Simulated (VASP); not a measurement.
# BaRh2 (Fd-3m) in VASP: single point with r2SCAN+D3(BJ)

Aim: the single point of BaRh2 with r2SCAN+D3(BJ).

Everything below comes from runs of VASP 6.6.1. Logs are shortened: lines on timing, memory, paths and dates and some standing lists are left out, and cuts for length are marked.

### 1 The cell of the first run

Symmetry: Fd-3m, No. 227, cubic system. Conventional cell: a = 7.915 Å, b = 7.915 Å, c = 7.915 Å, α = 90.00°, β = 90.00°, γ = 90.00°. Ba (site symmetry -43m) has 12 Rh at 3.28 Å and 4 Ba at 3.43 Å within 4.3 Å. Within 3.7 Å of Rh (site symmetry -3m) lie 6 Rh at 2.80 Å and 6 Ba at 3.28 Å.

### 2 Single point, r2SCAN+D3(BJ)

Contents of POSCAR:

```
BaRh2
1.0
    5.5966160000      0.0000000000      0.0000000000
    2.7983080000      4.8468116312      0.0000000000
    2.7983080000      1.6156038771      4.5696178288
Ba Rh
2 4
Direct
    0.5000000000      0.5000000000      0.5000000000
    0.7500000000      0.7500000000      0.7500000000
    0.1250000000      0.1250000000      0.6250000000
    0.1250000000      0.6250000000      0.1250000000
    0.1250000000      0.1250000000      0.1250000000
    0.6250000000      0.1250000000      0.1250000000
```

Contents of INCAR.step1:

```
PREC = Accurate
ENCUT = 580
ISMEAR = -1
SIGMA = 0.05
LREAL = False
LASPH = True
NELM = 120
NBANDS = 53
GGA = PE
ALGO = Normal
EDIFF = 1E-5
LWAVE = True
LCHARG = False
GGA_COMPAT = False
```

Contents of INCAR.step2:

```
PREC = Accurate
ENCUT = 580
EDIFF = 1E-6
ISMEAR = -1
SIGMA = 0.05
LREAL = False
LASPH = True
NELM = 120
ALGO = Normal
ISIF = 2
LWAVE = False
LCHARG = False
METAGGA = R2SCAN
LMIXTAU = True
IVDW = 12
VDW_S6 = 1.0
VDW_S8 = 0.78981345
VDW_A1 = 0.49484001
VDW_A2 = 5.73083694
NBANDS = 53
ISTART = 1
GGA_COMPAT = False
```

Contents of KPOINTS:

```
Automatic mesh
0
Gamma
  5 5 5
```

Potentials or basis: VASP PAW PBE potentials, release 64 (Ba_sv, Rh_sv_GW).

Run with:

```
> cat potpaw_PBE.64/Ba_sv/POTCAR potpaw_PBE.64/Rh_sv_GW/POTCAR > POTCAR
> cp INCAR.step1 INCAR
> mpirun -np 1 vasp_std > vasp.out
> cp INCAR.step2 INCAR
> mpirun -np 1 vasp_std > vasp.out
```

OUTCAR:

```text
PREC = Accurate
   ENCUT = 580
   EDIFF = 1E-6
   ISMEAR = -1
   LREAL = False
   LASPH = True
   NELM = 120
   ISIF = 2
   METAGGA = R2SCAN
   IVDW = 12
   ISTART = 1
 IVDW          = 12

 ion  position               nearest neighbor table
   1  0.500  0.500  0.500-   3 3.28   5 3.28   6 3.28   3 3.28   3 3.28   5 3.28   6 3.28   4 3.28
                             4 3.28   5 3.28   6 3.28   4 3.28   2 3.43   2 3.43   2 3.43   2 3.43
   2  0.750  0.750  0.750-   3 3.28   5 3.28   6 3.28   3 3.28   3 3.28   6 3.28   5 3.28   4 3.28
                             4 3.28   5 3.28   6 3.28   4 3.28   1 3.43   1 3.43   1 3.43   1 3.43
   3  0.125  0.125  0.625-   2 3.28   1 3.28   1 3.28   2 3.28   2 3.28   1 3.28
   4  0.125  0.625  0.125-   1 3.28   2 3.28   2 3.28   1 3.28   1 3.28   2 3.28
   5  0.125  0.125  0.125-   2 3.28   1 3.28   2 3.28   1 3.28   2 3.28   1 3.28
   6  0.625  0.125  0.125-   2 3.28   1 3.28   2 3.28   1 3.28   1 3.28   2 3.28

  LATTYP: Found a face centered cubic cell.
 ALAT       =     7.9148102506

  Lattice vectors:

 A1 = (   5.5966160000,   0.0000000000,   0.0000000000)
 A2 = (   2.7983080000,   4.8468116312,   0.0000000000)
 A3 = (   2.7983080000,   1.6156038771,   4.5696178288)

Analysis of symmetry for initial positions (statically):
=====================================================================
 Subroutine PRICEL returns:
 Original cell was already a primitive cell.

 Routine SETGRP: Setting up the symmetry group for a
 face centered cubic supercell.

 Subroutine GETGRP returns: Found 48 space group operations
 (whereof 24 operations were pure point group operations)
 out of a pool of 48 trial point group operations.

The static configuration has the point symmetry T_d .
 The point group associated with its full space group is O_h .

Analysis of symmetry for dynamics (positions and initial velocities):
=====================================================================
 Subroutine PRICEL returns:
 Original cell was already a primitive cell.

 Routine SETGRP: Setting up the symmetry group for a
 face centered cubic supercell.

 Subroutine GETGRP returns: Found 48 space group operations
 (whereof 24 operations were pure point group operations)
 out of a pool of 48 trial point group operations.

The dynamic configuration has the point symmetry T_d .
 The point group associated with its full space group is O_h .

 Subroutine INISYM returns: Found 48 space group operations
 (whereof 24 operations are pure point group operations),
 and found     1 'primitive' translations

----------------------------------------------------------------------------------------

                                     Primitive cell

  volume of cell :     123.9543

  direct lattice vectors                    reciprocal lattice vectors
     5.596616000  0.000000000  0.000000000     0.178679402 -0.103160601 -0.072945560
     2.798308000  4.846811631  0.000000000     0.000000000  0.206321202 -0.072945560
     2.798308000  1.615603877  4.569617829     0.000000000  0.000000000  0.218836681

  length of vectors
     5.596616000  5.596616000  5.596616000     0.218836681  0.218836681  0.218836681

  position of ions in fractional coordinates (direct lattice)
     0.500000000  0.500000000  0.500000000
     0.750000000  0.750000000  0.750000000
     0.125000000  0.125000000  0.625000000
     0.125000000  0.625000000  0.125000000
     0.125000000  0.125000000  0.125000000
     0.625000000  0.125000000  0.125000000

  ion indices of the primitive-cell ions
   primitive index   ion index
                 1           1
                 2           2
                 3           3
                 4           4
                 5           5
                 6           6

----------------------------------------------------------------------------------------

 KPOINTS: Automatic mesh

Automatic generation of k-mesh.
 Grid dimensions read from file:
 generate k-points for:    5    5    5

 Generating k-lattice:

  Cartesian coordinates                     Fractional coordinates (reciprocal lattice)
     0.035735880 -0.020632120 -0.014589112     0.200000000  0.000000000  0.000000000
     0.000000000  0.041264240 -0.014589112     0.000000000  0.200000000  0.000000000
     0.000000000  0.000000000  0.043767336     0.000000000  0.000000000  0.200000000

  Length of vectors
     0.043767336  0.043767336  0.043767336

  Shift w.r.t. Gamma in fractional coordinates (k-lattice)
     0.000000000  0.000000000  0.000000000

 Subroutine IBZKPT returns following result:
 ===========================================

 Found     10 irreducible k-points:

 Following reciprocal coordinates:
            Coordinates               Weight
  0.000000  0.000000  0.000000      1.000000
  0.200000 -0.000000 -0.000000      8.000000
  0.400000 -0.000000 -0.000000      8.000000
  0.200000  0.200000  0.000000      6.000000
  0.400000  0.200000 -0.000000     24.000000
 -0.400000  0.200000 -0.000000     24.000000
 -0.200000  0.200000  0.000000     12.000000
  0.400000  0.400000  0.000000      6.000000
 -0.400000  0.400000 -0.000000     12.000000
 -0.400000  0.400000  0.200000     24.000000
   k-points           NKPTS =     10   k-points in BZ     NKDIM =     10   number of bands    NBANDS=     53
   number of dos      NEDOS =    301   number of ions     NIONS =      6
   total plane-waves  NPLWV = 110592
   dimension x,y,z NGX =    48 NGY =   48 NGZ =   48
   dimension x,y,z NGXF=    96 NGYF=   96 NGZF=   96
   ions per type =               2   4
   NGX,Y,Z   is equivalent  to a cutoff of  14.26, 14.26, 14.26 a.u.
   NGXF,Y,Z  is equivalent  to a cutoff of  28.52, 28.52, 28.52 a.u.
 SYSTEM =  unknown system
   PREC   = accura    normal or accurate (medium, high low for compatibility)
   ISTART =      1    job   : 0-new  1-cont  2-samecut
   ICHARG =      0    charge: 1-file 2-atom 10-const
   ISPIN  =      1    spin polarized calculation?
   LNONCOLLINEAR =      F non collinear calculations
   LSORBIT =      F    spin-orbit coupling
   LASPH  =      T    aspherical Exc in radial PAW
   ENCUT  =  580.0 eV  42.63 Ry    6.53 a.u.  10.99 10.99 10.99*2*pi/ulx,y,z
   NELM   =    120;   NELMIN=  2; NELMDL=  0     # of ELM steps
   EDIFF  = 0.1E-05   stopping-criterion for ELM
   LREAL  =      F    real-space projection
   EDIFFG = 0.1E-04   stopping-criterion for IOM
   NSW    =      0    number of steps for IOM
   IBRION =     -1    ionic relax: 0-MD 1-quasi-New 2-CG
   NFREE  =      0    steps in history (QN), initial steepest desc. (CG)
   ISIF   =      2    stress and relaxation
   ISYM   =      2    0-nonsym 1-usesym 2-fastsym
   POTIM  = 0.5000    time-step for ionic-motion
   TEBEG  =    0.0;   TEEND  =   0.0 temperature during run
   PSTRESS=    0.0 pullay stress
   NELECT =      88.0000    total number of electrons
   NUPDOWN=      -1.0000    fix difference up-down
   EMIN   =  10.00;   EMAX   =-10.00  energy-range for DOS
   EFERMI =   0.00;   METHOD = LEGACY
   ISMEAR =    -1;   SIGMA  =   0.05  broadening in eV -4-tet -1-fermi 0-gaus
   EFERMI_NEDOS =   21; number of points for ismear=-14 and -15
   IALGO  =     38    algorithm
   IMIX   =      4    mixing-type and parameters
     AMIX     =   0.40;   BMIX     =  1.00
     AMIX_MAG =   1.60;   BMIX_MAG =  1.00
  volume/ion in A,a.u.               =      20.66       139.41
  Fermi-wavevector in a.u.,A,eV,Ry     =   1.460434  2.759820 29.019416  2.132867
  Thomas-Fermi vector in A             =   2.576884
   LORBIT       =      0    0 simple, 1 ext, 2 COOP (PROOUT), +10 PAW based schemes
   METAGGA = R2SCAN    functional components
   LHFCALC =     F    Hartree Fock is set to
   AEXX    =    0.0000 exact exchange contribution
   IVDW    =    12    specifies the selected vdW correction
   LEPSILON=     F    determine dielectric tensor
   LRPA    =     F    only Hartree local field effects (RPA)
 non-spin polarized calculation
  energy-cutoff  :      580.00
  volume of cell :      123.95
 maximum number of plane-waves:      3956
 NGX is ok and might be reduce to    48
   NGX = 21   NGY = 21   NGZ = 21

 number of electron      88.0000021 magnetization

 Free energy of the ion-electron system (eV)
  ---------------------------------------------------
  ext. energy  EPLUGINS =         0.00000000
  ---------------------------------------------------
  free energy    TOTEN  =      -146.58143218 eV

  energy without entropy =     -146.52139612  energy(sigma->0) =     -146.55141415

 E-fermi :   6.0501     XC(G=0): -12.4319

 val. band max:        6.0335235253   @ k =  -0.4000   0.2000  -0.0000
 cond. band min:       6.0572584901   @ k =  -0.4000   0.4000   0.2000
 fundamental gap:      0.0237349648
 Fermi energy:         6.0500809553

 k-point     1 :       0.0000    0.0000    0.0000
  band No.  band energies     occupation
      1     -73.6603      2.00000
      2     -73.6103      2.00000
      3     -73.6103      2.00000
      4     -73.6103      2.00000
      5     -41.1683      2.00000
      6     -40.8678      2.00000
[... 45 lines left out ...]
     52      10.3400      0.00000
     53      10.3400      0.00000

 k-point     2 :       0.2000   -0.0000   -0.0000
  band No.  band energies     occupation
      1     -73.6568      2.00000
      2     -73.6138      2.00000
      3     -73.6104      2.00000
      4     -73.6104      2.00000
      5     -41.1427      2.00000
      6     -40.8710      2.00000
[... 45 lines left out ...]
     52      10.2409      0.00000
     53      10.2409      0.00000

 k-point     3 :       0.4000   -0.0000   -0.0000
  band No.  band energies     occupation
      1     -73.6495      2.00000
      2     -73.6212      2.00000
      3     -73.6104      2.00000
      4     -73.6104      2.00000
      5     -41.0926      2.00000
      6     -40.8793      2.00000
[... 45 lines left out ...]
     52      10.4422      0.00000
     53      10.4422      0.00000
[... 281 lines left out ...]
 k-point     9 :      -0.4000    0.4000   -0.0000
  band No.  band energies     occupation
      1     -73.6378      2.00000
      2     -73.6330      2.00000
      3     -73.6104      2.00000
      4     -73.6104      2.00000
      5     -41.0073      2.00000
      6     -40.9706      2.00000
[... 45 lines left out ...]
     52      10.7008      0.00000
     53      10.9294      0.00000

 k-point    10 :      -0.4000    0.4000    0.2000
  band No.  band energies     occupation
      1     -73.6416      2.00000
      2     -73.6291      2.00000
      3     -73.6104      2.00000
      4     -73.6104      2.00000
      5     -41.0330      2.00000
      6     -40.9454      2.00000
[... 45 lines left out ...]
     52      10.6336      0.00000
     53      11.0491      0.00000

------------------------ aborting loop because EDIFF is reached ----------------------------------------

 Edisp (eV)   -1.39191

 E8    (eV) :    -0.5648

  FORCE on cell =-STRESS in cart. coord.  units (eV):
  Direction    XX          YY          ZZ          XY          YZ          ZX
  --------------------------------------------------------------------------------------
  -------------------------------------------------------------------------------------
  Total      -2.30658    -2.30658    -2.30658     0.00000    -0.00000     0.00000
  in kB     -29.81381   -29.81381   -29.81381     0.00000    -0.00000     0.00000
  external pressure =      -29.81 kB  Pullay stress =        0.00 kB

 VOLUME and BASIS-vectors are now :
 -----------------------------------------------------------------------------
  energy-cutoff  :      580.00
  volume of cell :      123.95
      direct lattice vectors                 reciprocal lattice vectors
     5.596616000  0.000000000  0.000000000     0.178679402 -0.103160601 -0.072945560
     2.798308000  4.846811631  0.000000000     0.000000000  0.206321202 -0.072945560
     2.798308000  1.615603877  4.569617829     0.000000000  0.000000000  0.218836681

 POSITION                                       TOTAL-FORCE (eV/Angst)
 -----------------------------------------------------------------------------------
      5.59662      3.23121      2.28481         0.000000      0.000000      0.000000
      8.39492      4.84681      3.42721        -0.000000     -0.000000     -0.000000
      2.79831      1.61560      2.85601        -0.000000      0.000000      0.000000
      2.79831      3.23121      0.57120        -0.000000      0.000000      0.000000
      1.39915      0.80780      0.57120        -0.000000      0.000000      0.000000
      4.19746      0.80780      0.57120        -0.000000      0.000000      0.000000
 -----------------------------------------------------------------------------------
    total drift:                                0.000000      0.000000      0.000000

  FREE ENERGIE OF THE ION-ELECTRON SYSTEM (eV)
  ---------------------------------------------------
  free  energy   TOTEN  =      -147.9733402481 eV

  energy  without entropy=     -147.9133041921  energy(sigma->0) =     -147.94332222
```

Wall time 7 min (1 thread of Intel Xeon Platinum 8375C at 2.90GHz (Ice Lake), shared host); peak memory 0.4 GiB.

Results:

* Free energy: -147.9733 eV
* Pressure: -3.0 GPa
* Band gap on the k mesh: zero (bands 44 and 45 overlap by 0.86 eV)
* Dispersion energy per atom: -0.232 eV

Levels at points of the mesh, in eV from the Fermi level:
```tsv
k point	band 40	band 41	band 42	band 43	band 44	band 45	band 46	band 47	band 48	band 49
(0.00, 0.00, 0.00)	-0.37	-0.29	-0.29	0.69	0.69	1.50	1.50	1.50	2.35	2.45
```

Caveat: the PAW data sets were made with another functional, which shifts forces and pressure a little; spin-orbit coupling is left out, which moves the levels of the heavy elements.
